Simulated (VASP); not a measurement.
# CaZn3 (I4/mmm) in VASP: single point with r2SCAN

Aim: the single point of CaZn3 with r2SCAN.

All numbers are computed with VASP 6.6.1; they aren't measurements. Logs are shortened: lines on timing, memory, paths and dates and some standing lists are left out, and cuts for length are marked.

## (1) The cell of the first run

It takes space group I4/mmm (No. 139, tetragonal). Conventional cell: a = 4.966 Å, b = 4.966 Å, c = 6.233 Å, α = 90.00°, β = 90.00°, γ = 90.00°. Within 3.9 Å of Ca (site symmetry 4/mmm) lie 14 Zn at 2.93 to 3.51 Å. Within 3.9 Å of Zn (site symmetry 4/mmm) lie 8 Zn at 2.93 Å and 6 Ca at 3.12 to 3.51 Å. Zn (site symmetry -4m2) has 4 Ca at 2.93 Å and 10 Zn at 2.93 to 3.51 Å within 3.9 Å.

## (2) Single point, r2SCAN

POSCAR reads:

```
CaZn3
1.0
   -2.4829880000      2.4829880000      3.1167280000
    2.4829880000     -2.4829880000      3.1167280000
    2.4829880000      2.4829880000     -3.1167280000
Ca Zn
1 3
Direct
    0.0000000000      0.0000000000      0.0000000000
    0.5000000000      0.5000000000      0.0000000000
    0.2500000000      0.7500000000      0.5000000000
    0.7500000000      0.2500000000      0.5000000000
```

INCAR.step1 reads:

```
SYSTEM = CaZn3
  PREC = Accurate
  ENCUT = 520
  ISMEAR = 1
  SIGMA = 0.05
  LREAL = .False.
  LASPH = .True.
  NELM = 100
  NBANDS = 31
  GGA = PE
  ALGO = Normal
  EDIFF = 1E-4
  LWAVE = .True.
  LCHARG = .False.
```

INCAR.step2 reads:

```
SYSTEM = CaZn3
  PREC = Accurate
  ENCUT = 520
  EDIFF = 1E-6
  ISMEAR = 1
  SIGMA = 0.05
  LREAL = .False.
  LASPH = .True.
  NELM = 100
  ALGO = Normal
  ISIF = 2
  LWAVE = .False.
  LCHARG = .False.
  METAGGA = R2SCAN
  LMIXTAU = .True.
  NBANDS = 31
  ISTART = 1
```

KPOINTS reads:

```
regular mesh
0
Gamma
  6 6 6
  0 0 0
```

Potentials or basis: VASP PAW PBE potentials, release 64 (Ca_sv, Zn).

Started as:

```
$ cat potpaw_PBE.64/Ca_sv/POTCAR potpaw_PBE.64/Zn/POTCAR > POTCAR
$ cp INCAR.step1 INCAR
$ mpirun -np 1 vasp_std > vasp.out
$ cp INCAR.step2 INCAR
$ mpirun -np 1 vasp_std > vasp.out
```

OUTCAR:

```text
SYSTEM = CaZn3
   PREC = Accurate
   ENCUT = 520
   EDIFF = 1E-6
   ISMEAR = 1
   LREAL = .False.
   LASPH = .True.
   NELM = 100
   ISIF = 2
   METAGGA = R2SCAN
   ISTART = 1

 ion  position               nearest neighbor table
   1  0.000  0.000  0.000-   4 2.93   3 2.93   3 2.93   4 2.93   3 2.93   4 2.93   4 2.93   3 2.93

   2  0.500  0.500  0.000-   3 2.93   4 2.93   3 2.93   4 2.93   3 2.93   4 2.93   3 2.93   4 2.93

   3  0.250  0.750  0.500-   1 2.93   2 2.93   1 2.93   2 2.93   1 2.93   2 2.93   1 2.93   2 2.93

   4  0.750  0.250  0.500-   2 2.93   1 2.93   1 2.93   2 2.93   1 2.93   2 2.93   2 2.93   1 2.93

  LATTYP: Found a body centered tetragonal cell.
 ALAT       =     4.9659760000
 C/A-ratio  =     1.2552328082

  Lattice vectors:

 A1 = (  -2.4829880000,   2.4829880000,   3.1167280000)
 A2 = (   2.4829880000,  -2.4829880000,   3.1167280000)
 A3 = (   2.4829880000,   2.4829880000,  -3.1167280000)

Analysis of symmetry for initial positions (statically):
=====================================================================
 Subroutine PRICEL returns:
 Original cell was already a primitive cell.

 Routine SETGRP: Setting up the symmetry group for a
 body centered tetragonal supercell.

 Subroutine GETGRP returns: Found 16 space group operations
 (whereof 16 operations were pure point group operations)
 out of a pool of 16 trial point group operations.

The static configuration has the point symmetry D_4h.

Analysis of symmetry for dynamics (positions and initial velocities):
=====================================================================
 Subroutine PRICEL returns:
 Original cell was already a primitive cell.

 Routine SETGRP: Setting up the symmetry group for a
 body centered tetragonal supercell.

 Subroutine GETGRP returns: Found 16 space group operations
 (whereof 16 operations were pure point group operations)
 out of a pool of 16 trial point group operations.

The dynamic configuration has the point symmetry D_4h.

 Subroutine INISYM returns: Found 16 space group operations
 (whereof 16 operations are pure point group operations),
 and found     1 'primitive' translations

----------------------------------------------------------------------------------------

                                     Primitive cell

  volume of cell :      76.8614

  direct lattice vectors                    reciprocal lattice vectors
    -2.482988000  2.482988000  3.116728000     0.000000000  0.201370285  0.160424650
     2.482988000 -2.482988000  3.116728000     0.201370285  0.000000000  0.160424650
     2.482988000  2.482988000 -3.116728000     0.201370285  0.201370285  0.000000000

  length of vectors
     4.695151994  4.695151994  4.695151994     0.257460793  0.257460793  0.284780587

  position of ions in fractional coordinates (direct lattice)
     0.000000000  0.000000000  0.000000000
     0.500000000  0.500000000  0.000000000
     0.250000000  0.750000000  0.500000000
     0.750000000  0.250000000  0.500000000

  ion indices of the primitive-cell ions
   primitive index   ion index
                 1           1
                 2           2
                 3           3
                 4           4

----------------------------------------------------------------------------------------

 KPOINTS: regular mesh

Automatic generation of k-mesh.
 Grid dimensions read from file:
 generate k-points for:    6    6    6

 Generating k-lattice:

  Cartesian coordinates                     Fractional coordinates (reciprocal lattice)
     0.000000000  0.033561714  0.026737442     0.166666667  0.000000000 -0.000000000
     0.033561714  0.000000000  0.026737442     0.000000000  0.166666667 -0.000000000
     0.033561714  0.033561714  0.000000000     0.000000000  0.000000000  0.166666667

  Length of vectors
     0.042910132  0.042910132  0.047463431

  Shift w.r.t. Gamma in fractional coordinates (k-lattice)
     0.000000000  0.000000000  0.000000000

 Subroutine IBZKPT returns following result:
 ===========================================

 Found     30 irreducible k-points:

 Following reciprocal coordinates:
            Coordinates               Weight
  0.000000  0.000000  0.000000      1.000000
  0.166667  0.000000  0.000000      8.000000
  0.333333  0.000000 -0.000000      8.000000
  0.500000 -0.000000  0.000000      4.000000
  0.166667  0.166667  0.000000      8.000000
  0.333333  0.166667  0.000000     16.000000
[... 16 lines left out ...]
 -0.333333 -0.333333  0.166667      8.000000
 -0.166667 -0.333333  0.166667      8.000000
 [... further k-points ...]
   k-points           NKPTS =     30   k-points in BZ     NKDIM =     30   number of bands    NBANDS=     31
   number of dos      NEDOS =    301   number of ions     NIONS =      4
   total plane-waves  NPLWV =  46656
   dimension x,y,z NGX =    36 NGY =   36 NGZ =   36
   dimension x,y,z NGXF=    72 NGYF=   72 NGZF=   72
   ions per type =               1   3
   NGX,Y,Z   is equivalent  to a cutoff of  12.75, 12.75, 12.75 a.u.
   NGXF,Y,Z  is equivalent  to a cutoff of  25.49, 25.49, 25.49 a.u.
 SYSTEM =  CaZn3
   PREC   = accura    normal or accurate (medium, high low for compatibility)
   ISTART =      1    job   : 0-new  1-cont  2-samecut
   ICHARG =      0    charge: 1-file 2-atom 10-const
   ISPIN  =      1    spin polarized calculation?
   LNONCOLLINEAR =      F non collinear calculations
   LSORBIT =      F    spin-orbit coupling
   LASPH  =      T    aspherical Exc in radial PAW
   ENCUT  =  520.0 eV  38.22 Ry    6.18 a.u.   8.73  8.73  8.73*2*pi/ulx,y,z
   NELM   =    100;   NELMIN=  2; NELMDL=  0     # of ELM steps
   EDIFF  = 0.1E-05   stopping-criterion for ELM
   LREAL  =      F    real-space projection
   EDIFFG = 0.1E-04   stopping-criterion for IOM
   NSW    =      0    number of steps for IOM
   IBRION =     -1    ionic relax: 0-MD 1-quasi-New 2-CG
   NFREE  =      0    steps in history (QN), initial steepest desc. (CG)
   ISIF   =      2    stress and relaxation
   ISYM   =      2    0-nonsym 1-usesym 2-fastsym
   POTIM  = 0.5000    time-step for ionic-motion
   TEBEG  =    0.0;   TEEND  =   0.0 temperature during run
   PSTRESS=    0.0 pullay stress
   NELECT =      46.0000    total number of electrons
   NUPDOWN=      -1.0000    fix difference up-down
   EMIN   =  10.00;   EMAX   =-10.00  energy-range for DOS
   EFERMI =   0.00;   METHOD = LEGACY
   ISMEAR =     1;   SIGMA  =   0.05  broadening in eV -4-tet -1-fermi 0-gaus
   EFERMI_NEDOS =   21; number of points for ismear=-14 and -15
   IALGO  =     38    algorithm
   IMIX   =      4    mixing-type and parameters
     AMIX     =   0.40;   BMIX     =  1.00
     AMIX_MAG =   1.60;   BMIX_MAG =  1.00
  volume/ion in A,a.u.               =      19.22       129.67
  Fermi-wavevector in a.u.,A,eV,Ry     =   1.379615  2.607095 25.896498  1.903339
  Thomas-Fermi vector in A             =   2.504569
   LORBIT       =      0    0 simple, 1 ext, 2 COOP (PROOUT), +10 PAW based schemes
   METAGGA = R2SCAN    functional components
   LHFCALC =     F    Hartree Fock is set to
   AEXX    =    0.0000 exact exchange contribution
   IVDW    =     0    specifies the selected vdW correction
   LEPSILON=     F    determine dielectric tensor
   LRPA    =     F    only Hartree local field effects (RPA)
 non-spin polarized calculation
 Methfessel and Paxton  Order N= 1 SIGMA  =   0.05
  energy-cutoff  :      520.00
  volume of cell :       76.86
 maximum number of plane-waves:      2088
   NGX = 17   NGY = 17   NGZ = 17

 number of electron      45.9999956 magnetization

 Free energy of the ion-electron system (eV)
  ---------------------------------------------------
  ext. energy  EPLUGINS =         0.00000000
  ---------------------------------------------------
  free energy    TOTEN  =       -34.17308120 eV

  energy without entropy =      -34.17213233  energy(sigma->0) =      -34.17276491

 E-fermi :   2.6283     XC(G=0): -11.3195

 val. band max:        2.6180649853   @ k =   0.3333   0.1667   0.0000
 cond. band min:       2.7275249928   @ k =   0.0000   0.0000   0.0000
 fundamental gap:      0.1094600075
 Fermi energy:         2.6282938539

 k-point     1 :       0.0000    0.0000    0.0000
  band No.  band energies     occupation
      1     -39.8061      2.00000
      2     -20.0208      2.00000
      3     -20.0207      2.00000
      4     -19.9844      2.00000
      5      -5.8493      2.00000
      6      -5.1686      2.00000
[... 23 lines left out ...]
     30       7.5218      0.00000
     31       8.6720      0.00000

 k-point     2 :       0.1667    0.0000    0.0000
  band No.  band energies     occupation
      1     -39.8058      2.00000
      2     -20.0258      2.00000
      3     -20.0224      2.00000
      4     -19.9877      2.00000
      5      -5.5493      2.00000
      6      -5.1265      2.00000
[... 23 lines left out ...]
     30       7.3883      0.00000
     31       8.1849      0.00000

 k-point     3 :       0.3333    0.0000   -0.0000
  band No.  band energies     occupation
      1     -39.8052      2.00000
      2     -20.0376      2.00000
      3     -20.0256      2.00000
      4     -19.9926      2.00000
      5      -5.0705      2.00000
      6      -5.0246      2.00000
[... 23 lines left out ...]
     30       7.9907      0.00000
     31       8.6830      0.00000

 k-point     4 :       0.5000   -0.0000    0.0000
  band No.  band energies     occupation
      1     -39.8048      2.00000
      2     -20.0442      2.00000
      3     -20.0272      2.00000
      4     -19.9944      2.00000
      5      -5.0265      2.00000
      6      -5.0138      2.00000
[... 23 lines left out ...]
     30       9.3998      0.00000
     31       9.7043      0.00000

 k-point     5 :       0.1667    0.1667    0.0000
  band No.  band energies     occupation
      1     -39.8054      2.00000
      2     -20.0312      2.00000
      3     -20.0262      2.00000
      4     -19.9925      2.00000
      5      -5.1463      2.00000
      6      -5.0700      2.00000
[... 23 lines left out ...]
     30       8.2492      0.00000
     31       8.4999      0.00000
[... 542 lines left out ...]
     30       9.2762      0.00000
     31       9.7561      0.00000

 k-point    22 :      -0.1667    0.5000    0.1667
  band No.  band energies     occupation
      1     -39.8046      2.00000
      2     -20.0414      2.00000
      3     -20.0291      2.00000
      4     -19.9998      2.00000
      5      -5.0460      2.00000
      6      -5.0402      2.00000
[... 23 lines left out ...]
     30       9.2589      0.00000
     31       9.5744      0.00000

 k-point    23 :      -0.3333   -0.3333    0.1667
  band No.  band energies     occupation
      1     -39.8046      2.00000
      2     -20.0346      2.00000
      3     -20.0339      2.00000
      4     -20.0033      2.00000
      5      -5.0679      2.00000
      6      -5.0294      2.00000
[... 23 lines left out ...]
     30       8.1718      0.00000
     31       9.4843      0.00000

 k-point    24 :      -0.1667   -0.3333    0.1667
  band No.  band energies     occupation
      1     -39.8050      2.00000
      2     -20.0324      2.00000
      3     -20.0277      2.00000
      4     -19.9991      2.00000
      5      -5.0645      2.00000
      6      -5.0349      2.00000
[... 23 lines left out ...]
     30       7.8978      0.00000
     31       8.3822      0.00000

 [... further k-points ...]
[... 5 lines left out ...]
  --------------------------------------------------------------------------------------
  -------------------------------------------------------------------------------------
  Total       -1.8511702     -1.8511702      0.2499147      0.0000000     -0.0000000      0.0000000
  in kB      -38.5876922    -38.5876922      5.2094775      0.0000000     -0.0000000      0.0000000
  external PRESSURE =     -23.9886356 kB  Pullay stress =       0.0000000 kB

 VOLUME and BASIS-vectors are now :
 -----------------------------------------------------------------------------
  energy-cutoff  :      520.00
  volume of cell :       76.86
      direct lattice vectors                 reciprocal lattice vectors
    -2.482988000  2.482988000  3.116728000     0.000000000  0.201370285  0.160424650
     2.482988000 -2.482988000  3.116728000     0.201370285  0.000000000  0.160424650
     2.482988000  2.482988000 -3.116728000     0.201370285  0.201370285  0.000000000

 POSITION                                       TOTAL-FORCE (eV/Angst)
 -----------------------------------------------------------------------------------
      0.00000      0.00000      0.00000        -0.000000     -0.000000      0.000000
      0.00000      0.00000      3.11673        -0.000000     -0.000000      0.000000
      2.48299      0.00000      1.55836        -0.000000      0.000000      0.000000
      0.00000      2.48299      1.55836         0.000000     -0.000000     -0.000000
 -----------------------------------------------------------------------------------
    total drift:                                0.000000      0.000000      0.000000

  FREE ENERGIE OF THE ION-ELECTRON SYSTEM (eV)
  ---------------------------------------------------
  free  energy   TOTEN  =       -34.1730811982 eV

  energy  without entropy=      -34.1721323294  energy(sigma->0) =      -34.17276491
```

Run time: 3.2 min. Hardware: 1 thread of Intel Xeon Platinum 8259CL at 2.50GHz (Skylake/Cascade Lake), shared host; peak memory 0.25 GiB.

Results:

```yaml
Free_energy: -34.1731 eV
Pressure: -2.4 GPa
Band_gap_on_the_k_mesh: zero (bands 23 and 24 overlap by 2.38 eV)
```

Levels at points of the mesh, in eV from the Fermi level:
| k point | band 19 | band 20 | band 21 | band 22 | band 23 | band 24 | band 25 | band 26 | band 27 | band 28 |
| --- | --- | --- | --- | --- | --- | --- | --- | --- | --- | --- |
| (0.00, 0.00, 0.00) | -7.12 | -7.06 | 0.10 | 0.37 | 0.37 | 0.95 | 2.54 | 2.58 | 2.58 | 3.17 |
| (0.50, 0.00, 0.00) | -7.03 | -5.70 | -5.51 | -0.55 | -0.03 | 0.44 | 2.45 | 2.58 | 3.46 | 3.47 |
| (0.50, 0.50, 0.00) | -7.03 | -5.19 | -4.92 | -2.10 | -1.10 | -0.75 | 2.15 | 3.18 | 4.17 | 4.19 |
| (0.50, 0.50, 0.50) | -7.08 | -4.52 | -4.12 | -3.10 | -1.53 | -1.53 | 1.49 | 3.59 | 3.59 | 4.12 |

Caveat: the PAW data sets were made with another functional, which shifts forces and pressure a little.
